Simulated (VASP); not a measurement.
# Ta2O5 (Pmmm) in VASP: further runs

Runs on Ta2O5. Level: PBEsol. Tasks: single point.

All numbers are computed with VASP 6.6.1; they aren't measurements. Logs are shortened: lines on timing, memory, paths and dates and some standing lists are left out, and cuts for length are marked.

## Step 1: The cell of the first run

The structure is orthorhombic, space group Pmmm (No. 47). The conventional cell has a = 3.670 Å, b = 3.859 Å, c = 6.433 Å, α = 90.00°, β = 90.00°, γ = 90.00°. Ta (site symmetry mmm) has 6 O at 1.93 to 2.17 Å within 2.6 Å. Ta (site symmetry mmm) has 6 O at 1.83 to 2.06 Å within 2.4 Å. Within 2.6 Å of O (site symmetry mmm) lie 2 Ta at 1.93 Å. O (site symmetry mm2) has 3 Ta at 2.06 to 2.17 Å and 9 O at 2.31 to 2.90 Å within 3.0 Å. Within 2.7 Å of O (site symmetry mmm) lie 2 Ta at 1.93 Å and 4 O at 2.66 Å. Within 2.4 Å of O (site symmetry mmm) lie 2 Ta at 1.83 Å.

## Step 2: Single point, PBEsol

INCAR reads:

```
  PREC = Accurate
  ENCUT = 700
  EDIFF = 1E-6
  ISMEAR = 0
  SIGMA = 0.01
  LREAL = False
  LASPH = True
  NELM = 120
  ALGO = Normal
  ISIF = 2
  LWAVE = False
  LCHARG = False
  GGA = PS
  NBANDS = 37
  GGA_COMPAT = False
```

KPOINTS reads:

```
regular mesh
0
Gamma
  10 10 6
```

POSCAR reads:

```
Ta2O5
1.0
    3.6699850995      0.0000000000      0.0000000000
    0.0000000000      3.8590866788      0.0000000000
    0.0000000000      0.0000000000      6.4334824007
Ta O
2 5
Direct
    0.5000000000      0.0000000000      0.5000000000
    0.0000000000      0.0000000000      0.0000000000
    0.5000000000      0.5000000000      0.5000000000
    0.0000000000      0.0000000000      0.6792500371
    0.0000000000      0.5000000000      0.0000000000
    0.5000000000      0.0000000000      0.0000000000
    0.0000000000      0.0000000000      0.3207499629
```

Potentials or basis: VASP PAW PBE potentials, release 64 (Ta_sv_GW, O).

Run with:

```sh
$ cat potpaw_PBE.64/Ta_sv_GW/POTCAR potpaw_PBE.64/O/POTCAR > POTCAR
$ mpirun -np 1 vasp_std > vasp.out
```

OUTCAR:

```text
PREC = Accurate
   ENCUT = 700
   EDIFF = 1E-6
   ISMEAR = 0
   LREAL = False
   LASPH = True
   NELM = 120
   ISIF = 2
   GGA = PS

 ion  position               nearest neighbor table
   1  0.500  0.000  0.500-   3 1.93   3 1.93   7 2.17   4 2.17   4 2.17   7 2.17
   2  0.000  0.000  0.000-   6 1.83   6 1.83   5 1.93   5 1.93   4 2.06   7 2.06
   3  0.500  0.500  0.500-   1 1.93   1 1.93
   4  0.000  0.000  0.679-   2 2.06   1 2.17   1 2.17
   5  0.000  0.500  0.000-   2 1.93   2 1.93
   6  0.500  0.000  0.000-   2 1.83   2 1.83
   7  0.000  0.000  0.321-   2 2.06   1 2.17   1 2.17

  LATTYP: Found a simple orthorhombic cell.
 ALAT       =     3.6699850995
 B/A-ratio  =     1.0515265251
 C/A-ratio  =     1.7529995971

  Lattice vectors:

 A1 = (   3.6699850995,   0.0000000000,   0.0000000000)
 A2 = (   0.0000000000,   3.8590866788,   0.0000000000)
 A3 = (   0.0000000000,   0.0000000000,   6.4334824007)

Analysis of symmetry for initial positions (statically):
=====================================================================
 Subroutine PRICEL returns:
 Original cell was already a primitive cell.

 Routine SETGRP: Setting up the symmetry group for a
 simple orthorhombic supercell.

 Subroutine GETGRP returns: Found  8 space group operations
 (whereof  8 operations were pure point group operations)
 out of a pool of  8 trial point group operations.

The static configuration has the point symmetry D_2h.

Analysis of symmetry for dynamics (positions and initial velocities):
=====================================================================
 Subroutine PRICEL returns:
 Original cell was already a primitive cell.

 Routine SETGRP: Setting up the symmetry group for a
 simple orthorhombic supercell.

 Subroutine GETGRP returns: Found  8 space group operations
 (whereof  8 operations were pure point group operations)
 out of a pool of  8 trial point group operations.

The dynamic configuration has the point symmetry D_2h.

 Subroutine INISYM returns: Found  8 space group operations
 (whereof  8 operations are pure point group operations),
 and found     1 'primitive' translations

----------------------------------------------------------------------------------------

                                     Primitive cell

[... 101 lines left out ...]
   LREAL  =      F    real-space projection
   EDIFFG = 0.1E-04   stopping-criterion for IOM
   NSW    =      0    number of steps for IOM
   IBRION =     -1    ionic relax: 0-MD 1-quasi-New 2-CG
   NFREE  =      0    steps in history (QN), initial steepest desc. (CG)
   ISIF   =      2    stress and relaxation
   ISYM   =      2    0-nonsym 1-usesym 2-fastsym
   POTIM  = 0.5000    time-step for ionic-motion
   TEBEG  =    0.0;   TEEND  =   0.0 temperature during run
   PSTRESS=    0.0 pullay stress
   NELECT =      56.0000    total number of electrons
   NUPDOWN=      -1.0000    fix difference up-down
   EMIN   =  10.00;   EMAX   =-10.00  energy-range for DOS
   EFERMI =   0.00;   METHOD = LEGACY
   ISMEAR =     0;   SIGMA  =   0.01  broadening in eV -4-tet -1-fermi 0-gaus
   EFERMI_NEDOS =   21; number of points for ismear=-14 and -15
   IALGO  =     38    algorithm
   IMIX   =      4    mixing-type and parameters
     AMIX     =   0.40;   BMIX     =  1.00
     AMIX_MAG =   1.60;   BMIX_MAG =  1.00
  volume/ion in A,a.u.               =      13.02        87.84
  Fermi-wavevector in a.u.,A,eV,Ry     =   1.391893  2.630296 26.359467  1.937366
  Thomas-Fermi vector in A             =   2.515688
   LORBIT       =      0    0 simple, 1 ext, 2 COOP (PROOUT), +10 PAW based schemes
   GGA     = PS    functional components
   LHFCALC =     F    Hartree Fock is set to
   AEXX    =    0.0000 exact exchange contribution
   IVDW    =     0    specifies the selected vdW correction
   LEPSILON=     F    determine dielectric tensor
   LRPA    =     F    only Hartree local field effects (RPA)
 non-spin polarized calculation
 Gauss-broadening in eV      SIGMA  =   0.01
  energy-cutoff  :      700.00
  volume of cell :       91.12
 maximum number of plane-waves:      3856
 NGX is ok and might be reduce to    32
   NGX = 15   NGY = 17   NGZ = 27

 number of electron      55.9999995 magnetization

 Free energy of the ion-electron system (eV)
  ---------------------------------------------------
  ext. energy  EPLUGINS =         0.00000000
  ---------------------------------------------------
  free energy    TOTEN  =       -74.08429336 eV

  energy without entropy =      -74.08429336  energy(sigma->0) =      -74.08429336

 E-fermi :   4.5088     XC(G=0): -10.8367

 val. band max:        4.2564820627   @ k =   0.5000   0.5000   0.5000
 cond. band min:       4.5650616768   @ k =   0.5000   0.0000   0.0000
 fundamental gap:      0.3085796141
 Fermi energy:         4.5087603775

 k-point     1 :       0.0000    0.0000    0.0000
  band No.  band energies     occupation
      1     -65.8165      2.00000
      2     -63.3222      2.00000
      3     -32.3166      2.00000
      4     -32.0675      2.00000
      5     -31.9435      2.00000
      6     -30.1343      2.00000
[... 949 lines left out ...]
     36      12.0526      0.00000
     37      12.3704      0.00000

 [... further k-points ...]

------------------------ aborting loop because EDIFF is reached ----------------------------------------

  FORCE on cell =-STRESS in cart. coord.  units (eV):
  Direction    XX          YY          ZZ          XY          YZ          ZX
  --------------------------------------------------------------------------------------
  -------------------------------------------------------------------------------------
  Total        0.2154050      0.1096249     -0.1116321      0.0000000      0.0000000      0.0000000
  in kB        3.7876635      1.9276344     -1.9629296      0.0000000      0.0000000      0.0000000
  external PRESSURE =       1.2507894 kB  Pullay stress =       0.0000000 kB

 VOLUME and BASIS-vectors are now :
 -----------------------------------------------------------------------------
  energy-cutoff  :      700.00
  volume of cell :       91.12
      direct lattice vectors                 reciprocal lattice vectors
     3.669985099  0.000000000  0.000000000     0.272480670  0.000000000  0.000000000
     0.000000000  3.859086679  0.000000000     0.000000000  0.259128670  0.000000000
     0.000000000  0.000000000  6.433482401     0.000000000  0.000000000  0.155436813

 POSITION                                       TOTAL-FORCE (eV/Angst)
 -----------------------------------------------------------------------------------
      1.83499      0.00000      3.21674         0.000000      0.000000      0.000000
      0.00000      0.00000      0.00000         0.000000      0.000000      0.000000
      1.83499      1.92954      3.21674         0.000000      0.000000      0.000000
      0.00000      0.00000      4.36994         0.000000      0.000000     -0.016952
      0.00000      1.92954      0.00000         0.000000      0.000000      0.000000
      1.83499      0.00000      0.00000         0.000000      0.000000      0.000000
      0.00000      0.00000      2.06354         0.000000      0.000000      0.016952
 -----------------------------------------------------------------------------------
    total drift:                                0.000000      0.000000      0.000000

  FREE ENERGIE OF THE ION-ELECTRON SYSTEM (eV)
  ---------------------------------------------------
  free  energy   TOTEN  =       -74.0842933593 eV

  energy  without entropy=      -74.0842933593  energy(sigma->0) =      -74.08429336
```

OSZICAR:

```text
N       E                     dE             d eps       ncg     rms          rms(c)
DAV:   1     0.554473440587E+03    0.55447E+03   -0.39063E+04 10656   0.189E+03
DAV:   2    -0.521120854744E+02   -0.60659E+03   -0.59134E+03 14245   0.421E+02
DAV:   3    -0.921272618013E+02   -0.40015E+02   -0.39824E+02 13598   0.113E+02
DAV:   4    -0.926885735953E+02   -0.56131E+00   -0.56069E+00 14115   0.135E+01
DAV:   5    -0.927000868531E+02   -0.11513E-01   -0.11512E-01 14063   0.163E+00    0.831E+01
DAV:   6    -0.748185772838E+02    0.17882E+02   -0.72948E+01 11918   0.433E+01    0.142E+02
DAV:   7    -0.758360272417E+02   -0.10174E+01   -0.40307E+00 12808   0.918E+00    0.121E+02
DAV:   8    -0.758181428050E+02    0.17884E-01   -0.71063E+00 11692   0.127E+01    0.192E+02
DAV:   9    -0.742309540658E+02    0.15872E+01   -0.35245E+00 12117   0.121E+01    0.360E+02
DAV:  10    -0.742380817624E+02   -0.71277E-02   -0.83978E-01 13284   0.500E+00    0.205E+02
DAV:  11    -0.741500838340E+02    0.87998E-01   -0.11103E-01 11815   0.185E+00    0.157E+02
DAV:  12    -0.740970360066E+02    0.53048E-01   -0.13683E-01 12445   0.223E+00    0.446E+01
DAV:  13    -0.740839297649E+02    0.13106E-01   -0.58013E-02 12202   0.131E+00    0.726E+00
DAV:  14    -0.740842861943E+02   -0.35643E-03   -0.35731E-03 12508   0.369E-01    0.176E+00
DAV:  15    -0.740842692689E+02    0.16925E-04   -0.73230E-04 12748   0.163E-01    0.138E+00
DAV:  16    -0.740842843867E+02   -0.15118E-04   -0.93808E-05 11949   0.527E-02    0.253E-01
DAV:  17    -0.740842929920E+02   -0.86052E-05   -0.16136E-05 12947   0.213E-02    0.138E-01
DAV:  18    -0.740842933593E+02   -0.36736E-06   -0.14509E-06  8181   0.683E-03
   1 F= -.74084293E+02 E0= -.74084293E+02  d E =-.161009E-18
```

stdout:

```text
POSCAR found type information on POSCAR TaO
 POSCAR found :  2 types and       7 ions
 scaLAPACK will be used
 -----------------------------------------------------------------------------
|                                                                             |
|                                                                             |
|     You enforced a specific xc type in the INCAR file but a different       |
|     I HOPE YOU KNOW WHAT YOU ARE DOING!                                     |
|                                                                             |
 -----------------------------------------------------------------------------

 LDA part: xc-table for (Slater+PW92), standard interpolation
 POSCAR, INCAR and KPOINTS ok, starting setup
 FFT: planning ... GRIDC
 FFT: planning ... GRID_SOFT
 FFT: planning ... GRID
 WAVECAR not read
 entering main loop
```

It took 8.2 min on 1 thread of Intel Xeon 6975P-C (Granite Rapids), shared host; peak memory 0.7 GiB.

Results:

```
Free energy            : -74.0843 eV
Pressure               : 0.1 GPa
Largest force          : 0.017 eV/Å
Band gap on the k mesh : 0.31 eV (least direct gap 0.52 eV)
```

Forces on the atoms (eV/Å):
```
Ta   0.000  0.000  0.000
Ta   0.000  0.000  0.000
O    0.000  0.000  0.000
O    0.000  0.000 -0.017
O    0.000  0.000  0.000
O    0.000  0.000  0.000
O    0.000  0.000  0.017
```

Caveat: the PAW data sets were made with another functional, which shifts forces and pressure a little; spin-orbit coupling is left out, which moves the levels of the heavy elements.

(Continued in part 2 of 2.)
